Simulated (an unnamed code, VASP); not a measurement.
## CaC2 in two plane-wave programs

Aim: how closely do two programs agree when they are given the same cell, functional and k mesh? The cell comes out of the VASP series on this material, whose earlier steps may have relaxed, scaled or displaced it; both programs get it as it stands.

Main program and level: unnamed code; plane waves, with VASP 6.6.1 beside it; zone-centre phonons at PBEsol.

### 1. Starting point

Symmetry: I4/mmm, No. 139, tetragonal system. Conventional cell: a = 3.869 Å, b = 3.869 Å, c = 6.404 Å, α = 90.00°, β = 90.00°, γ = 90.00°. Ca has 10 C at 2.57 to 2.81 Å nearest. C has 1 C at 1.26 Å and 5 Ca at 2.57 to 2.81 Å nearest. Farther neighbours are not listed.

### 2. VASP: zone-centre phonons, PBEsol

Second derivatives magnify differences that forces hide, and they need a tight electronic threshold.

Lines of VASP's logs that name or quote its potential files are left out.

INCAR reads:

```
SYSTEM = CaC2
PREC = Accurate
ENCUT = 520
EDIFF = 1E-08
NELM = 100
ISMEAR = 0
SIGMA = 0.02
LREAL = .FALSE.
ALGO = Normal
GGA = PS
NBANDS = 15
LORBIT = 11
LWAVE = .FALSE.
LCHARG = .FALSE.
KPAR = 4
IBRION = 8
LEPSILON = .TRUE.
```

POSCAR reads:

```
CaC2
1.0
   -1.9342990000      1.9342990000      3.2021110000
    1.9342990000     -1.9342990000      3.2021110000
    1.9342990000      1.9342990000     -3.2021110000
Ca C
1 2
Direct
    0.0000000000      0.0000000000      0.0000000000
    0.5986632771      0.5986632771      0.0000000000
    0.4013367229      0.4013367229      0.0000000000
```

KPOINTS reads:

```
Automatic mesh
0
Gamma
14 14 14
0 0 0
```

PAW data sets: Ca_sv and C (PBE family, release 64).

Launch:

```
$ mpirun -np 4 vasp_std
```

Numbers of over 12 decimals in the logs are rounded to 6 here.

Log:

```text
[banner, memory and clock lines left out]
running    4 mpi-ranks, on    1 nodes
 distrk:  each k-point on    1 cores,    4 groups
 distr:  one band on    1 cores,    1 groups

 POSCAR found type information on POSCAR CaC
 POSCAR found :  2 types and       3 ions
|                                                                             |
|               ----> ADVICE to this user running VASP <----                  |
|                                                                             |
|     You enforced a specific xc type in the INCAR file but a different       |
|     [... a line on the potential file left out ...]
|     I HOPE YOU KNOW WHAT YOU ARE DOING!                                     |
|                                                                             |

 LDA part: xc-table for (Slater+PW92), standard interpolation
 POSCAR, INCAR and KPOINTS ok, starting setup
 FFT: planning ... GRIDC
 FFT: planning ... GRID_SOFT
 FFT: planning ... GRID
 WAVECAR not read
 entering main loop
       N       E                     dE             d eps       ncg     rms          rms(c)
DAV:   1     0.116839976187E+03    0.11684E+03   -0.89440E+03  7320   0.114E+03
DAV:   2    -0.173639211073E+02   -0.13420E+03   -0.12890E+03  9063   0.280E+02
DAV:   3    -0.233163649966E+02   -0.59524E+01   -0.59274E+01 10049   0.583E+01
DAV:   4    -0.235697905787E+02   -0.25343E+00   -0.25334E+00 11824   0.102E+01
DAV:   5    -0.235713378749E+02   -0.15473E-02   -0.15472E-02  9925   0.854E-01    0.873E+00
DAV:   6    -0.213512446076E+02    0.22201E+01   -0.48488E+00  8790   0.120E+01    0.424E+00
DAV:   7    -0.211655504149E+02    0.18569E+00   -0.13687E+00 10975   0.620E+00    0.169E+00
DAV:   8    -0.211664503616E+02   -0.89995E-03   -0.21467E-01  9056   0.297E+00    0.451E-01
DAV:   9    -0.211591226709E+02    0.73277E-02   -0.33788E-02  9200   0.112E+00    0.128E-01
DAV:  10    -0.211596083834E+02   -0.48571E-03   -0.35294E-03 11481   0.373E-01    0.671E-02
DAV:  11    -0.211597025357E+02   -0.94152E-04   -0.14520E-04 10191   0.835E-02    0.502E-02
DAV:  12    -0.211596433308E+02    0.59205E-04   -0.24593E-04  9245   0.109E-01    0.793E-03
DAV:  13    -0.211596452891E+02   -0.19582E-05   -0.19659E-05 10575   0.311E-02    0.474E-03
DAV:  14    -0.211596450539E+02    0.23519E-06   -0.61456E-07  9569   0.662E-03    0.280E-03
DAV:  15    -0.211596447136E+02    0.34029E-06   -0.26139E-07  9161   0.377E-03    0.518E-04
DAV:  16    -0.211596446881E+02    0.25494E-07   -0.40677E-08  9218   0.117E-03    0.217E-04
DAV:  17    -0.211596446794E+02    0.86930E-08   -0.14829E-09  4906   0.299E-04
   1 F= -.21159645E+02 E0= -.21159645E+02  d E =-.119102E-46
 Linear response reoptimize wavefunctions to high precision
DAV:   1    -0.211596446640E+02    0.15427E-07   -0.67018E-10  5242   0.210E-04
DAV:   2    -0.211596446640E+02   -0.29104E-10   -0.29108E-10  4619   0.112E-04
 Linear response G [H, r] |phi>, progress :
  Direction:   1
       N       E                     dE             d eps       ncg     rms
RMM:   1    -0.619112985620E+02   -0.61911E+02    0.58329E+02 13629   0.146E+02
RMM:   2    -0.604061155493E+02    0.15052E+01   -0.10021E+01 12885   0.255E+01
RMM:   3    -0.610874754252E+02   -0.68136E+00   -0.47204E+00 16951   0.863E+00
RMM:   4    -0.612334181415E+02   -0.14594E+00   -0.11332E+00 18564   0.345E+00
RMM:   5    -0.612720594845E+02   -0.38641E-01   -0.24312E-01 18300   0.149E+00
RMM:   6    -0.612792441440E+02   -0.71847E-02   -0.59257E-02 18781   0.703E-01
RMM:   7    -0.612809796854E+02   -0.17355E-02   -0.20454E-02 18719   0.337E-01
RMM:   8    -0.612813574201E+02   -0.37773E-03   -0.92044E-03 18957   0.162E-01
RMM:   9    -0.612814457948E+02   -0.88375E-04   -0.36019E-03 18862   0.802E-02
RMM:  10    -0.612814890955E+02   -0.43301E-04   -0.23380E-03 19092   0.416E-02
RMM:  11    -0.612814812638E+02    0.78317E-05   -0.13005E-03 18672   0.211E-02
RMM:  12    -0.612814445828E+02    0.36681E-04   -0.72162E-04 18376   0.114E-02
RMM:  13    -0.612814407749E+02    0.38080E-05   -0.37768E-04 17920   0.625E-03
RMM:  14    -0.612814427423E+02   -0.19675E-05   -0.38482E-04 17801   0.369E-03
RMM:  15    -0.612814450441E+02   -0.23017E-05   -0.33478E-04 16938   0.230E-03
RMM:  16    -0.612814452181E+02   -0.17403E-06   -0.28133E-04 16050   0.155E-03
RMM:  17    -0.612814449485E+02    0.26958E-06   -0.23882E-04 14681   0.113E-03
RMM:  18    -0.612814450371E+02   -0.88554E-07   -0.21309E-04 13438   0.891E-04
RMM:  19    -0.612814452854E+02   -0.24836E-06   -0.20661E-04 12489   0.767E-04
RMM:  20    -0.612814455225E+02   -0.23706E-06   -0.20366E-04 11777   0.693E-04
RMM:  21    -0.612814440662E+02    0.14563E-05   -0.19833E-04 11143   0.649E-04
RMM:  22    -0.612814457700E+02   -0.17038E-05   -0.20635E-04 10618   0.623E-04
RMM:  23    -0.612814448883E+02    0.88168E-06   -0.19735E-04 10285   0.607E-04
[...]
RMM:   4    -0.414101118290E+00   -0.41096E-03   -0.27371E-03 30369   0.264E-01    0.679E-02
RMM:   5    -0.414186680230E+00   -0.85562E-04   -0.52177E-04 30305   0.102E-01    0.191E-02
RMM:   6    -0.414202215435E+00   -0.15535E-04   -0.13923E-04 32020   0.472E-02    0.243E-03
RMM:   7    -0.414191520639E+00    0.10695E-04   -0.47118E-05 31818   0.222E-02    0.229E-03
RMM:   8    -0.414188155642E+00    0.33650E-05   -0.26127E-05 32812   0.139E-02    0.336E-04
[...]
RMM:  36    -0.414193009413E+00   -0.54810E-08   -0.11402E-07 21393   0.229E-04    0.164E-05
RMM:  37    -0.414193018241E+00   -0.88276E-08   -0.73077E-08 24741   0.210E-04    0.177E-05
 first order change of Fermi-energy  -0.92049E-04
 force on displaced ion       1 direction 1 :  -2.622   0.000   0.000
 Born effective charge ion    1 direction 1 :   2.363   0.000   0.000
 Linear response progress:
  Degree of freedom:   2/  4
       N       E                     dE             d eps       ncg     rms          rms(c)
RMM:   1    -0.447822046113E+00   -0.44782E+00    0.10695E+00  8652   0.114E+01
RMM:   2    -0.403275061188E+00    0.44547E-01   -0.85910E-02 11442   0.216E+00    0.215E-01
RMM:   3    -0.404470362755E+00   -0.11953E-02   -0.24626E-02 14343   0.699E-01    0.149E-01
RMM:   4    -0.405212571456E+00   -0.74221E-03   -0.46500E-03 16408   0.262E-01    0.973E-02
RMM:   5    -0.404945080212E+00    0.26749E-03   -0.37884E-04 14917   0.118E-01    0.155E-02
RMM:   6    -0.405004782822E+00   -0.59703E-04   -0.97068E-05 16630   0.414E-02    0.795E-03
RMM:   7    -0.404999918972E+00    0.48638E-05   -0.24637E-05 16845   0.186E-02    0.327E-03
RMM:   8    -0.405000720574E+00   -0.80160E-06   -0.15113E-05 17233   0.104E-02    0.906E-04
RMM:   9    -0.405000720661E+00   -0.86262E-10   -0.12144E-05 18161   0.647E-03    0.592E-04
RMM:  10    -0.405002185372E+00   -0.14647E-05   -0.11032E-05 18132   0.460E-03    0.485E-04
RMM:  11    -0.405002617878E+00   -0.43251E-06   -0.91759E-06 18258   0.364E-03    0.160E-04
RMM:  12    -0.405003231462E+00   -0.61358E-06   -0.74310E-06 18230   0.305E-03    0.734E-05
RMM:  13    -0.405003623390E+00   -0.39193E-06   -0.60412E-06 18809   0.258E-03    0.307E-05
RMM:  14    -0.405004013430E+00   -0.39004E-06   -0.49548E-06 18579   0.228E-03    0.342E-05
[...]
RMM:  20    -0.405005395959E+00   -0.94351E-07   -0.16518E-06 18230   0.130E-03    0.855E-05
RMM:  21    -0.405005413267E+00   -0.17308E-07   -0.14240E-06 16462   0.119E-03    0.110E-04
RMM:  22    -0.405005585136E+00   -0.17187E-06   -0.11575E-06 15847   0.111E-03    0.111E-04
RMM:  23    -0.405005397208E+00    0.18793E-06   -0.10176E-06 16920   0.104E-03    0.157E-04
RMM:  24    -0.405005381941E+00    0.15267E-07   -0.84688E-07 16453   0.935E-04    0.180E-04
RMM:  25    -0.405005447255E+00   -0.65314E-07   -0.72853E-07 15500   0.855E-04    0.191E-04
RMM:  26    -0.405005538908E+00   -0.91654E-07   -0.59602E-07 15190   0.789E-04    0.197E-04
RMM:  27    -0.405005566779E+00   -0.27870E-07   -0.50644E-07 15748   0.717E-04    0.210E-04
 first order change of Fermi-energy   0.20433E-04
 force on displaced ion       1 direction 3 :  -0.000  -0.000  -4.812
 Born effective charge ion    1 direction 3 :   0.000   0.000   2.031
 Linear response progress:
  Degree of freedom:   3/  4
       N       E                     dE             d eps       ncg     rms          rms(c)
RMM:   1    -0.114995241357E+00   -0.11500E+00    0.17098E-02 48379   0.152E+00
RMM:   2    -0.114121936717E+00    0.87330E-03   -0.45032E-03 44169   0.363E-01    0.213E-01
RMM:   3    -0.114268416341E+00   -0.14648E-03   -0.92346E-04 42363   0.155E-01    0.108E-01
RMM:   4    -0.114984119541E+00   -0.71570E-03   -0.54375E-04 43887   0.118E-01    0.234E-02
RMM:   5    -0.114852559491E+00    0.13156E-03   -0.67165E-05 49232   0.360E-02    0.259E-03
RMM:   6    -0.114872072633E+00   -0.19513E-04   -0.12731E-05 51368   0.131E-02    0.138E-03
RMM:   7    -0.114860168615E+00    0.11904E-04   -0.23881E-06 55543   0.539E-03    0.389E-04
RMM:   8    -0.114865804445E+00   -0.56358E-05   -0.36998E-07 56658   0.234E-03    0.183E-04
RMM:   9    -0.114865298525E+00    0.50592E-06    0.87712E-08 57410   0.104E-03    0.366E-05
RMM:  10    -0.114865460237E+00   -0.16171E-06   -0.14050E-06 59579   0.495E-04    0.251E-05
RMM:  11    -0.114865223809E+00    0.23643E-06   -0.66150E-08 59514   0.234E-04    0.596E-06
RMM:  12    -0.114865239026E+00   -0.15217E-07   -0.43361E-07 59848   0.122E-04    0.445E-06
RMM:  13    -0.114865224993E+00    0.14033E-07   -0.57121E-08 60591   0.659E-05    0.178E-06
RMM:  14    -0.114865204946E+00    0.20047E-07   -0.69130E-08 59224   0.423E-05    0.908E-07
RMM:  15    -0.114865213152E+00   -0.82061E-08   -0.35540E-08 58024   0.305E-05    0.511E-07
 first order change of Fermi-energy  -0.17384E-04
 force on displaced ion       2 direction 1 :  -2.599  -0.000   0.000
 Born effective charge ion    2 direction 1 :  -1.183   0.000   0.000
 Linear response progress:
  Degree of freedom:   4/  4
       N       E                     dE             d eps       ncg     rms          rms(c)
RMM:   1    -0.142944392952E+00   -0.14294E+00    0.92224E-02 17157   0.184E+00
RMM:   2    -0.140602576802E+00    0.23418E-02   -0.90514E-03 14697   0.485E-01    0.402E-01
RMM:   3    -0.137666645538E+00    0.29359E-02   -0.10741E-02 13432   0.441E-01    0.182E-01
RMM:   4    -0.138157381242E+00   -0.49074E-03   -0.18205E-03 15158   0.192E-01    0.879E-02
RMM:   5    -0.138455070512E+00   -0.29769E-03   -0.27227E-04 14877   0.691E-02    0.432E-02
RMM:   6    -0.138718345125E+00   -0.26327E-03   -0.54954E-05 15016   0.358E-02    0.455E-03
RMM:   7    -0.138711465753E+00    0.68794E-05   -0.18112E-05 16363   0.177E-02    0.326E-03
RMM:   8    -0.138714738299E+00   -0.32725E-05   -0.13062E-05 17844   0.855E-03    0.808E-04
RMM:   9    -0.138716662530E+00   -0.19242E-05   -0.83645E-06 19200   0.399E-03    0.685E-04
RMM:  10    -0.138716670159E+00   -0.76290E-08   -0.62909E-06 17483   0.219E-03    0.131E-04
RMM:  11    -0.138717193436E+00   -0.52328E-06   -0.19580E-06 19065   0.108E-03    0.901E-05
RMM:  12    -0.138717149848E+00    0.43587E-07   -0.10121E-06 19027   0.530E-04    0.433E-05
RMM:  13    -0.138717297350E+00   -0.14750E-06   -0.59013E-07 19257   0.285E-04    0.187E-05
RMM:  14    -0.138717213182E+00    0.84169E-07   -0.37695E-07 19120   0.151E-04    0.117E-05
RMM:  15    -0.138717232767E+00   -0.19586E-07   -0.17019E-07 19651   0.879E-05    0.513E-06
RMM:  16    -0.138717236496E+00   -0.37286E-08   -0.14873E-07 19315   0.554E-05    0.430E-06
RMM:  17    -0.138717251547E+00   -0.15051E-07   -0.62380E-08 18712   0.399E-05    0.945E-07
RMM:  18    -0.138717250379E+00    0.11684E-08   -0.60131E-08 18906   0.306E-05    0.940E-07
 first order change of Fermi-energy  -0.17613E+01
 force on displaced ion       2 direction 3 :  -0.000  -0.000 -76.928
 Born effective charge ion    2 direction 3 :   0.000   0.000  -1.017
 Born effective charges drift removed
 Linear response finished
```

[end of part 1 of 2]

[Lines on the potential files, build, host, timing and source positions are cut from VASP's logs without a mark.]

[Logs are printed without paths, hosts, clocks, repeated set-up lines and the standing remarks that a program may print on its own settings, such as how far it seeks lower states.]

[Hosts, paths, dates, database ids (printed as entryN), source tags and the programs' standing remarks are cut or masked in the printed files.]
